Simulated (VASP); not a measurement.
# TiSb2 (I4/mcm) in VASP: further runs, part 3 of 3

VASP 6.6.1.

## Step 5: Relaxation of shape and atoms at fixed volume, PBEsol (volume scaled by 0.88)

INCAR

```
SYSTEM = TiSb2
  PREC = Accurate
  ENCUT = 600
  EDIFF = 1E-6
  ISMEAR = 0
  SIGMA = 0.1
  LREAL = .FALSE.
  LASPH = .TRUE.
  NELM = 100
  ALGO = Normal
  ISIF = 4
  LWAVE = .FALSE.
  LCHARG = .FALSE.
  GGA = PS
  IBRION = 2
  NSW = 50
  EDIFFG = -0.01
```

KPOINTS

```
Automatic mesh
0
G
  8 8 8
  0 0 0
```

POSCAR

```
TiSb2
1.0
   -3.1901195750      3.1901195750      2.7189696839
    3.1901195750     -3.1901195750      2.7189696839
    3.1901195750      3.1901195750     -2.7189696839
Ti Sb
2 4
Direct
    0.2500000000      0.2500000000      0.0000000000
    0.7500000000      0.7500000000      0.0000000000
    0.6534091369      0.1534091369      0.8068182739
    0.1534091369      0.3465908631      0.5000000000
    0.3465908631      0.8465908631      0.1931817261
    0.8465908631      0.6534091369      0.5000000000
```

Potentials or basis: VASP PAW PBE potentials, release 64 (Ti_sv, Sb).

Command:

```
> cat potpaw_PBE.64/Ti_sv/POTCAR potpaw_PBE.64/Sb/POTCAR > POTCAR
> mpirun -np 1 vasp_std > vasp.out
```

OUTCAR:

```text
SYSTEM = TiSb2
   PREC = Accurate
   ENCUT = 600
   EDIFF = 1E-6
   ISMEAR = 0
   LREAL = .FALSE.
   LASPH = .TRUE.
   NELM = 100
   ISIF = 4
   GGA = PS
   IBRION = 2
   NSW = 50
   EDIFFG = -0.01

 ion  position               nearest neighbor table
   1  0.250  0.250  0.000-   2 2.72   2 2.72   5 2.77   3 2.77   3 2.77   5 2.77   4 2.77   6 2.77
                             4 2.77   6 2.77
   2  0.750  0.750  0.000-   1 2.72   1 2.72   5 2.77   3 2.77   3 2.77   5 2.77   6 2.77   4 2.77
                             4 2.77   6 2.77
   3  0.653  0.153  0.807-   5 2.77   2 2.77   1 2.77   2 2.77   1 2.77   5 3.23   5 3.23   4 3.35
                             6 3.35   6 3.35   4 3.35   4 3.42   6 3.42   6 3.42   4 3.42
   4  0.153  0.347  0.500-   6 2.77   1 2.77   2 2.77   1 2.77   2 2.77   6 3.23   6 3.23   3 3.35
                             5 3.35   3 3.35   5 3.35   3 3.42   5 3.42   5 3.42   3 3.42
   5  0.347  0.847  0.193-   3 2.77   1 2.77   2 2.77   1 2.77   2 2.77   3 3.23   3 3.23   6 3.35
                             4 3.35   6 3.35   4 3.35   6 3.42   4 3.42   6 3.42   4 3.42
   6  0.847  0.653  0.500-   4 2.77   2 2.77   1 2.77   2 2.77   1 2.77   4 3.23   4 3.23   3 3.35
                             5 3.35   3 3.35   5 3.35   3 3.42   5 3.42   3 3.42   5 3.42

  LATTYP: Found a body centered tetragonal cell.
 ALAT       =     6.3802391500
 C/A-ratio  =     0.8523096454

  Lattice vectors:

 A1 = (  -3.1901195750,   3.1901195750,   2.7189696839)
 A2 = (   3.1901195750,  -3.1901195750,   2.7189696839)
 A3 = (   3.1901195750,   3.1901195750,  -2.7189696839)

Analysis of symmetry for initial positions (statically):
=====================================================================
 Subroutine PRICEL returns:
 Original cell was already a primitive cell.

 Routine SETGRP: Setting up the symmetry group for a
 body centered tetragonal supercell.

 Subroutine GETGRP returns: Found 16 space group operations
 (whereof  8 operations were pure point group operations)
 out of a pool of 16 trial point group operations.

The static configuration has the point symmetry C_4h.
 The point group associated with its full space group is D_4h.

Analysis of symmetry for dynamics (positions and initial velocities):
=====================================================================
 Subroutine PRICEL returns:
 Original cell was already a primitive cell.

 Routine SETGRP: Setting up the symmetry group for a
 body centered tetragonal supercell.

 Subroutine GETGRP returns: Found 16 space group operations
 (whereof  8 operations were pure point group operations)
 out of a pool of 16 trial point group operations.

The dynamic configuration has the point symmetry C_4h.
 The point group associated with its full space group is D_4h.

 Subroutine INISYM returns: Found 16 space group operations
 (whereof  8 operations are pure point group operations),
 and found     1 'primitive' translations

[... 147 lines left out ...]
  ext. energy  EPLUGINS =         0.00000000
  ---------------------------------------------------
  free energy    TOTEN  =       -37.01728794 eV

  energy without entropy =      -37.01000347  energy(sigma->0) =      -37.01364570

------------------------ aborting loop because EDIFF is reached ----------------------------------------

  FORCE on cell =-STRESS in cart. coord.  units (eV):
  Direction    XX          YY          ZZ          XY          YZ          ZX
  --------------------------------------------------------------------------------------
  -------------------------------------------------------------------------------------
  Total       12.0194007     12.0194007     11.4352753      0.0000000      0.0000000      0.0000000
  in kB      173.9863258    173.9863258    165.5308431      0.0000000      0.0000000      0.0000000
  external PRESSURE =     171.1678315 kB  Pullay stress =       0.0000000 kB

 VOLUME and BASIS-vectors are now :
 -----------------------------------------------------------------------------
  energy-cutoff  :      600.00
  volume of cell :      110.68
      direct lattice vectors                 reciprocal lattice vectors
    -3.190119575  3.190119575  2.718969684     0.000000000  0.156733937  0.183893187
     3.190119575 -3.190119575  2.718969684     0.156733937  0.000000000  0.183893187
     3.190119575  3.190119575 -2.718969684     0.156733937  0.156733937  0.000000000

 POSITION                                       TOTAL-FORCE (eV/Angst)
 -----------------------------------------------------------------------------------
      0.00000      0.00000      1.35948         0.000000      0.000000     -0.000000
      0.00000      0.00000      4.07845        -0.000000      0.000000     -0.000000
      0.97879      4.16891     -0.00000         0.059864      0.059864      0.000000
      2.21133      0.97879      0.00000        -0.059864      0.059864     -0.000000
      2.21133     -0.97879      2.71897        -0.059864     -0.059864     -0.000000
      0.97879      2.21133      2.71897         0.059864     -0.059864     -0.000000
 -----------------------------------------------------------------------------------
    total drift:                               -0.000000      0.000000      0.000000

  FREE ENERGIE OF THE ION-ELECTRON SYSTEM (eV)
  ---------------------------------------------------
  free  energy   TOTEN  =       -37.0172879364 eV

  energy  without entropy=      -37.0100034691  energy(sigma->0) =      -37.01364570

--------------------------------------- Ionic step        2  -------------------------------------------

 number of electron      44.0000011 magnetization

 Free energy of the ion-electron system (eV)
  ---------------------------------------------------
  ext. energy  EPLUGINS =         0.00000000
  ---------------------------------------------------
  free energy    TOTEN  =       -37.01891331 eV

  energy without entropy =      -37.01135813  energy(sigma->0) =      -37.01513572

 E-fermi :  11.8134     XC(G=0): -11.7934

 val. band max:       11.7616129559   @ k =   0.2500   0.2500   0.2500
 cond. band min:      11.8208299510   @ k =   0.2500   0.2500   0.1250
 fundamental gap:      0.0592169951
 Fermi energy:        11.8133617330

 k-point     1 :       0.0000    0.0000    0.0000
  band No.  band energies     occupation
      1     -44.6267      2.00000
      2     -44.5300      2.00000
      3     -21.3230      2.00000
      4     -21.1154      2.00000
      5     -21.1154      2.00000
      6     -21.0254      2.00000
[... 685 lines left out ...]
     25      13.5862      0.00000
     26      13.5862      0.00000

 [... further k-points ...]

------------------------ aborting loop because EDIFF is reached ----------------------------------------

  FORCE on cell =-STRESS in cart. coord.  units (eV):
  Direction    XX          YY          ZZ          XY          YZ          ZX
  --------------------------------------------------------------------------------------
  -------------------------------------------------------------------------------------
  Total       11.7892515     11.7892515     11.7408382      0.0000000     -0.0000000      0.0000000
  in kB      170.6548098    170.6548098    169.9540056      0.0000000     -0.0000000      0.0000000
  external PRESSURE =     170.4212084 kB  Pullay stress =       0.0000000 kB

 VOLUME and BASIS-vectors are now :
 -----------------------------------------------------------------------------
  energy-cutoff  :      600.00
  volume of cell :      110.68
      direct lattice vectors                 reciprocal lattice vectors
    -3.195121681  3.195121681  2.710463010     0.000000000  0.156488563  0.184470328
     3.195121681 -3.195121681  2.710463010     0.156488563  0.000000000  0.184470328
     3.195121681  3.195121681 -2.710463010     0.156488563  0.156488563  0.000000000

 POSITION                                       TOTAL-FORCE (eV/Angst)
 -----------------------------------------------------------------------------------
      0.00000      0.00000      1.35523        -0.000000     -0.000000     -0.000000
      0.00000      0.00000      4.06569         0.000000     -0.000000     -0.000000
      0.98321      4.17834     -0.00000        -0.002927     -0.002927     -0.000000
      2.21191      0.98321     -0.00000         0.002927     -0.002927      0.000000
      2.21191     -0.98321      2.71046         0.002927      0.002927      0.000000
      0.98321      2.21191      2.71046        -0.002927      0.002927     -0.000000
 -----------------------------------------------------------------------------------
    total drift:                               -0.000000      0.000000      0.000000

  FREE ENERGIE OF THE ION-ELECTRON SYSTEM (eV)
  ---------------------------------------------------
  free  energy   TOTEN  =       -37.0189133131 eV

  energy  without entropy=      -37.0113581298  energy(sigma->0) =      -37.01513572

 reached required accuracy - stopping structural energy minimisation
```

It took 7.8 min on 1 thread of Intel Xeon Platinum 8488C (Sapphire Rapids), shared host; peak memory 0.37 GiB.

What came out:

```yaml
Free_energy: -37.0189 eV
Energy_gained_by_relaxing: 0.3 meV/atom
Ionic_steps: 2
Pressure_after_relaxing: 17.0 GPa
Largest_force_after_relaxing: 0.004 eV/Å
Band_gap_on_the_k_mesh: zero (band 22 reaches 12.46 eV, above the bottom of band 23 at 11.76 eV)
```

Forces on the atoms (eV/Å):
```
Ti   0.000  0.000  0.000
Ti   0.000  0.000  0.000
Sb  -0.003 -0.003  0.000
Sb   0.003 -0.003  0.000
Sb   0.003  0.003  0.000
Sb  -0.003  0.003  0.000
```

Step by step:
| step | energy change (eV) | largest force (eV/Å) | pressure (GPa) | volume (Å³) |
| --- | --- | --- | --- | --- |
| 1 | 0.0000 | 0.0847 | 17.12 | 110.68 |
| 2 | -0.0016 | 0.0041 | 17.04 | 110.68 |

Final structure:
```
Ti Sb
1.0
    -3.19512    3.19512    2.71046
     3.19512   -3.19512    2.71046
     3.19512    3.19512   -2.71046
Ti Sb
2 4
Direct
  0.25000 0.25000 0.00000
  0.75000 0.75000 0.00000
  0.65386 0.15386 0.80772
  0.15386 0.34614 0.50000
  0.34614 0.84614 0.19228
  0.84614 0.65386 0.50000
```

Caveat: the cell differs from its parent crystal (volume scaled by 0.88); the PAW data sets were made with another functional, which shifts forces and pressure a little; spin-orbit coupling is left out, which moves the levels of the heavy elements.

## Step 6: Overview

```csv
task,cell,cutoff (eV),gap on the mesh (eV),pressure (GPa),largest force (eV/Å)
single point,"a = 5.269 Å, angles 105.4, 105.4, 118.0°, 6 atoms",520,none,17.1,0.05
single point,"a = 5.327 Å, angles 105.5, 105.5, 117.8°, 6 atoms",520,none,11.7,0.04
single point,"a = 5.666 Å, angles 106.0, 106.0, 116.6°, 6 atoms",520,none,-7.5,-
relaxation of shape and atoms at fixed volume,"relaxed from a = 5.267 Å, angles 105.5, 105.5, 117.8°, 6 atoms",600,none,17.0,-
```

Alike in all rows: level PBEsol; potentials or basis VASP PAW PBE potentials, release 64 (Ti_sv, Sb); no spin polarisation; k mesh 8 × 8 × 8; smearing gaussian 0.1 eV.

Caveats: the PAW data sets were made with another functional, which shifts forces and pressure a little; spin-orbit coupling is left out, which moves the levels of the heavy elements.

Absolute energies hang on the potentials; compare differences alone.
